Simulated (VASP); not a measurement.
# BiBrO (BiBrO (P4/nmm)) (P4/nmm) in VASP: single point with LDA

Aim: the single point of BiBrO (BiBrO (P4/nmm)) with LDA.

All numbers are computed with VASP 6.6.1; they aren't measurements. Logs are shortened: lines on timing, memory, paths and dates and some standing lists are left out, and cuts for length are marked.

## (1) The cell of the first run

It takes space group P4/nmm (No. 129, tetragonal). The conventional cell has a = 3.882 Å, b = 3.882 Å, c = 7.894 Å, α = 90.00°, β = 90.00°, γ = 90.00°. Bi (site symmetry 4mm) has 4 O at 2.30 Å within 3.0 Å. Br (site symmetry 4mm) has 6 Bi at 3.13 to 3.99 Å and 4 O at 3.36 Å and 8 Br at 3.65 to 3.88 Å within 4.1 Å. Within 3.0 Å of O (site symmetry -4m2) lie 4 Bi at 2.30 Å and 4 O at 2.75 Å.

## (2) Single point, LDA

Contents of INCAR:

```
SYSTEM = BiBrO
PREC = Accurate
ENCUT = 520
EDIFF = 1E-6
ISMEAR = -1
SIGMA = 0.01
LREAL = .FALSE.
LASPH = .TRUE.
NELM = 60
ALGO = Normal
ISIF = 2
LWAVE = .FALSE.
LCHARG = .FALSE.
NBANDS = 37
```

Contents of KPOINTS:

```
Automatic mesh
0
G
  7 7 4
  0 0 0
```

Contents of POSCAR:

```
BiBrO
1.0
    3.8824480231      0.0000000000      0.0000000000
    0.0000000000      3.8824480231      0.0000000000
    0.0000000000      0.0000000000      7.8942391630
Bi Br O
2 2 2
Direct
    0.0000000000      0.5000000000      0.8425634411
    0.5000000000      0.0000000000      0.1574365589
    0.5000000000      0.0000000000      0.6519143899
    0.0000000000      0.5000000000      0.3480856101
    0.0000000000      0.0000000000      0.0000000000
    0.5000000000      0.5000000000      0.0000000000
```

Potentials or basis: VASP PAW LDA potentials, release 64 (Bi_d, Br, O).

The run is started by

```bash
cat potpaw_LDA.64/Bi_d/POTCAR potpaw_LDA.64/Br/POTCAR potpaw_LDA.64/O/POTCAR > POTCAR
mpirun -np 1 vasp_std > vasp.out
```

OUTCAR:

```text
SYSTEM = BiBrO
   PREC = Accurate
   ENCUT = 520
   EDIFF = 1E-6
   ISMEAR = -1
   LREAL = .FALSE.
   LASPH = .TRUE.
   NELM = 60
   ISIF = 2

 ion  position               nearest neighbor table
   1  0.000  0.500  0.843-   5 2.30   6 2.30   5 2.30   6 2.30   3 3.13   3 3.13   3 3.13   3 3.13
                             2 3.70   2 3.70   2 3.70   2 3.70
   2  0.500  0.000  0.157-   5 2.30   6 2.30   6 2.30   5 2.30   4 3.13   4 3.13   4 3.13   4 3.13
                             1 3.70   1 3.70   1 3.70   1 3.70
   3  0.500  0.000  0.652-   1 3.13   1 3.13   1 3.13   1 3.13
   4  0.000  0.500  0.348-   2 3.13   2 3.13   2 3.13   2 3.13
   5  0.000  0.000  0.000-   1 2.30   2 2.30   1 2.30   2 2.30
   6  0.500  0.500  0.000-   1 2.30   2 2.30   2 2.30   1 2.30

  LATTYP: Found a simple tetragonal cell.
 ALAT       =     3.8824480231
 C/A-ratio  =     2.0333148354

  Lattice vectors:

 A1 = (   3.8824480231,   0.0000000000,   0.0000000000)
 A2 = (   0.0000000000,   3.8824480231,   0.0000000000)
 A3 = (   0.0000000000,   0.0000000000,   7.8942391630)

Analysis of symmetry for initial positions (statically):
=====================================================================
 Subroutine PRICEL returns:
 Original cell was already a primitive cell.

 Routine SETGRP: Setting up the symmetry group for a
 simple tetragonal supercell.

 Subroutine GETGRP returns: Found 16 space group operations
 (whereof  8 operations were pure point group operations)
 out of a pool of 16 trial point group operations.

The static configuration has the point symmetry D_2d.
 The point group associated with its full space group is D_4h.

Analysis of symmetry for dynamics (positions and initial velocities):
=====================================================================
 Subroutine PRICEL returns:
 Original cell was already a primitive cell.

 Routine SETGRP: Setting up the symmetry group for a
 simple tetragonal supercell.

 Subroutine GETGRP returns: Found 16 space group operations
 (whereof  8 operations were pure point group operations)
 out of a pool of 16 trial point group operations.

The dynamic configuration has the point symmetry D_2d.
 The point group associated with its full space group is D_4h.

 Subroutine INISYM returns: Found 16 space group operations
 (whereof  8 operations are pure point group operations),
 and found     1 'primitive' translations

----------------------------------------------------------------------------------------

                                     Primitive cell

  volume of cell :     118.9930

  direct lattice vectors                    reciprocal lattice vectors
     3.882448023  0.000000000  0.000000000     0.257569449  0.000000000  0.000000000
     0.000000000  3.882448023  0.000000000     0.000000000  0.257569449  0.000000000
     0.000000000  0.000000000  7.894239163     0.000000000  0.000000000  0.126674652

  length of vectors
     3.882448023  3.882448023  7.894239163     0.257569449  0.257569449  0.126674652

  position of ions in fractional coordinates (direct lattice)
     0.000000000  0.500000000  0.842563441
     0.500000000  0.000000000  0.157436559
     0.500000000  0.000000000  0.651914390
     0.000000000  0.500000000  0.348085610
     0.000000000  0.000000000  0.000000000
     0.500000000  0.500000000  0.000000000

  ion indices of the primitive-cell ions
   primitive index   ion index
                 1           1
                 2           2
                 3           3
                 4           4
                 5           5
                 6           6

----------------------------------------------------------------------------------------

 KPOINTS: Automatic mesh

Automatic generation of k-mesh.
 Grid dimensions read from file:
 generate k-points for:    7    7    4

 Generating k-lattice:

  Cartesian coordinates                     Fractional coordinates (reciprocal lattice)
     0.036795636  0.000000000  0.000000000     0.142857143  0.000000000  0.000000000
     0.000000000  0.036795636  0.000000000     0.000000000  0.142857143  0.000000000
     0.000000000  0.000000000  0.031668663     0.000000000  0.000000000  0.250000000

  Length of vectors
     0.036795636  0.036795636  0.031668663

  Shift w.r.t. Gamma in fractional coordinates (k-lattice)
     0.000000000  0.000000000  0.000000000

 Subroutine IBZKPT returns following result:
 ===========================================

 Found     30 irreducible k-points:

 Following reciprocal coordinates:
            Coordinates               Weight
  0.000000  0.000000  0.000000      1.000000
  0.142857  0.000000  0.000000      4.000000
  0.285714  0.000000  0.000000      4.000000
  0.428571  0.000000  0.000000      4.000000
  0.142857  0.142857  0.000000      4.000000
  0.285714  0.142857  0.000000      8.000000
[... 16 lines left out ...]
  0.285714  0.000000  0.500000      4.000000
  0.428571  0.000000  0.500000      4.000000
 [... further k-points ...]
   k-points           NKPTS =     30   k-points in BZ     NKDIM =     30   number of bands    NBANDS=     37
   number of dos      NEDOS =    301   number of ions     NIONS =      6
   total plane-waves  NPLWV =  54000
   dimension x,y,z NGX =    30 NGY =   30 NGZ =   60
   dimension x,y,z NGXF=    60 NGYF=   60 NGZF=  120
   ions per type =               2   2   2
   NGX,Y,Z   is equivalent  to a cutoff of  12.85, 12.85, 12.64 a.u.
   NGXF,Y,Z  is equivalent  to a cutoff of  25.69, 25.69, 25.27 a.u.
 SYSTEM =  BiBrO
   PREC   = accura    normal or accurate (medium, high low for compatibility)
   ISTART =      0    job   : 0-new  1-cont  2-samecut
   ICHARG =      2    charge: 1-file 2-atom 10-const
   ISPIN  =      1    spin polarized calculation?
   LNONCOLLINEAR =      F non collinear calculations
   LSORBIT =      F    spin-orbit coupling
   LASPH  =      T    aspherical Exc in radial PAW
   ENCUT  =  520.0 eV  38.22 Ry    6.18 a.u.   7.22  7.22 14.68*2*pi/ulx,y,z
   NELM   =     60;   NELMIN=  2; NELMDL= -5     # of ELM steps
   EDIFF  = 0.1E-05   stopping-criterion for ELM
   LREAL  =      F    real-space projection
   EDIFFG = 0.1E-04   stopping-criterion for IOM
   NSW    =      0    number of steps for IOM
   IBRION =     -1    ionic relax: 0-MD 1-quasi-New 2-CG
   NFREE  =      0    steps in history (QN), initial steepest desc. (CG)
   ISIF   =      2    stress and relaxation
   ISYM   =      2    0-nonsym 1-usesym 2-fastsym
   POTIM  = 0.5000    time-step for ionic-motion
   TEBEG  =    0.0;   TEEND  =   0.0 temperature during run
   PSTRESS=    0.0 pullay stress
   NELECT =      56.0000    total number of electrons
   NUPDOWN=      -1.0000    fix difference up-down
   EMIN   =  10.00;   EMAX   =-10.00  energy-range for DOS
   EFERMI =   0.00;   METHOD = LEGACY
   ISMEAR =    -1;   SIGMA  =   0.01  broadening in eV -4-tet -1-fermi 0-gaus
   EFERMI_NEDOS =   21; number of points for ismear=-14 and -15
   IALGO  =     38    algorithm
   IMIX   =      4    mixing-type and parameters
     AMIX     =   0.40;   BMIX     =  1.00
     AMIX_MAG =   1.60;   BMIX_MAG =  1.00
  volume/ion in A,a.u.               =      19.83       133.83
  Fermi-wavevector in a.u.,A,eV,Ry     =   1.273396  2.406370 22.062372  1.621539
  Thomas-Fermi vector in A             =   2.406222
   LORBIT       =      0    0 simple, 1 ext, 2 COOP (PROOUT), +10 PAW based schemes
   GGA     = CA    functional components
   LHFCALC =     F    Hartree Fock is set to
   AEXX    =    0.0000 exact exchange contribution
   IVDW    =     0    specifies the selected vdW correction
   LEPSILON=     F    determine dielectric tensor
   LRPA    =     F    only Hartree local field effects (RPA)
 non-spin polarized calculation
  energy-cutoff  :      520.00
  volume of cell :      118.99
 maximum number of plane-waves:      3232
 NGX is ok and might be reduce to    30
   NGX = 15   NGY = 15   NGZ = 29

 number of electron      55.9999990 magnetization

 Free energy of the ion-electron system (eV)
  ---------------------------------------------------
  ext. energy  EPLUGINS =         0.00000000
  ---------------------------------------------------
  free energy    TOTEN  =       -31.93584782 eV

  energy without entropy =      -31.93584782  energy(sigma->0) =      -31.93584782

 E-fermi :   4.9051     XC(G=0): -10.6432

 val. band max:        4.6532168335   @ k =   0.4286   0.0000   0.5000
 cond. band min:       6.6740297639   @ k =   0.0000   0.0000   0.5000
 fundamental gap:      2.0208129304
 Fermi energy:         4.9051455356

 k-point     1 :       0.0000    0.0000    0.0000
  band No.  band energies     occupation
      1     -17.5530      2.00000
      2     -17.3435      2.00000
      3     -17.3435      2.00000
      4     -17.3302      2.00000
      5     -17.3272      2.00000
      6     -17.2893      2.00000
[... 29 lines left out ...]
     36      12.6559      0.00000
     37      12.7209      0.00000

 k-point     2 :       0.1429    0.0000    0.0000
  band No.  band energies     occupation
      1     -17.5461      2.00000
      2     -17.3419      2.00000
      3     -17.3414      2.00000
      4     -17.3270      2.00000
      5     -17.3186      2.00000
      6     -17.2941      2.00000
[... 29 lines left out ...]
     36      12.8144      0.00000
     37      13.1644      0.00000

 k-point     3 :       0.2857    0.0000    0.0000
  band No.  band energies     occupation
      1     -17.5297      2.00000
      2     -17.3786      2.00000
      3     -17.3361      2.00000
      4     -17.3354      2.00000
      5     -17.3073      2.00000
      6     -17.3021      2.00000
[... 29 lines left out ...]
     36      13.3617      0.00000
     37      13.8491      0.00000
[... 761 lines left out ...]
 k-point    23 :       0.2857    0.0000    0.5000
  band No.  band energies     occupation
      1     -17.5297      2.00000
      2     -17.3786      2.00000
      3     -17.3361      2.00000
      4     -17.3356      2.00000
      5     -17.3075      2.00000
      6     -17.3021      2.00000
[... 29 lines left out ...]
     36      13.8768      0.00000
     37      14.3401      0.00000

 k-point    24 :       0.4286    0.0000    0.5000
  band No.  band energies     occupation
      1     -17.5021      2.00000
      2     -17.4515      2.00000
      3     -17.3285      2.00000
      4     -17.3253      2.00000
      5     -17.3177      2.00000
      6     -17.3148      2.00000
[... 29 lines left out ...]
     36      13.9653      0.00000
     37      14.1682      0.00000

 [... further k-points ...]
[... 5 lines left out ...]
  --------------------------------------------------------------------------------------
  -------------------------------------------------------------------------------------
  Total        0.2319974      0.2319974      0.1676765      0.0000000      0.0000000      0.0000000
  in kB        3.1237195      3.1237195      2.2576742      0.0000000      0.0000000      0.0000000
  external PRESSURE =       2.8350377 kB  Pullay stress =       0.0000000 kB

 VOLUME and BASIS-vectors are now :
 -----------------------------------------------------------------------------
  energy-cutoff  :      520.00
  volume of cell :      118.99
      direct lattice vectors                 reciprocal lattice vectors
     3.882448023  0.000000000  0.000000000     0.257569449  0.000000000  0.000000000
     0.000000000  3.882448023  0.000000000     0.000000000  0.257569449  0.000000000
     0.000000000  0.000000000  7.894239163     0.000000000  0.000000000  0.126674652

 POSITION                                       TOTAL-FORCE (eV/Angst)
 -----------------------------------------------------------------------------------
      0.00000      1.94122      6.65140        -0.000000      0.000000     -0.080232
      1.94122      0.00000      1.24284         0.000000      0.000000      0.080232
      1.94122      0.00000      5.14637        -0.000000      0.000000     -0.009951
      0.00000      1.94122      2.74787         0.000000      0.000000      0.009951
      0.00000      0.00000      0.00000        -0.000000      0.000000      0.000000
      1.94122      1.94122      0.00000        -0.000000     -0.000000      0.000000
 -----------------------------------------------------------------------------------
    total drift:                                0.000000      0.000000     -0.000000

  FREE ENERGIE OF THE ION-ELECTRON SYSTEM (eV)
  ---------------------------------------------------
  free  energy   TOTEN  =       -31.9358478234 eV

  energy  without entropy=      -31.9358478234  energy(sigma->0) =      -31.93584782
```

It took 2.8 min on 1 thread of Intel Xeon Platinum 8488C (Sapphire Rapids), shared host; peak memory 0.25 GiB.

Results:

| Quantity | Value |
| --- | --- |
| Free energy | -31.9358 eV |
| Pressure | 0.3 GPa |
| Largest force | 0.080 eV/Å |
| Band gap on the k mesh | 2.02 eV, indirect (least direct gap 2.24 eV) |

Forces on the atoms (eV/Å):
```
Bi   0.000  0.000 -0.080
Bi   0.000  0.000  0.080
Br   0.000  0.000 -0.010
Br   0.000  0.000  0.010
O    0.000  0.000  0.000
O    0.000  0.000  0.000
```

Stress tensor (GPa, compression positive):
```
0.31 0.00 0.00
0.00 0.31 0.00
0.00 0.00 0.23
```

Levels at points of the mesh, in eV from the valence-band top:
```csv
k point,band 26,band 27,band 28,band 29,band 30,band 31
"(0.00, 0.00, 0.00)",-0.97,-0.97,-0.82,2.34,3.22,4.93
"(0.00, 0.00, 0.50)",-0.62,-0.62,-0.22,2.02,2.37,4.73
```

Caveat: spin-orbit coupling is left out, which moves the levels of the heavy elements. A k mesh can miss the band edges.
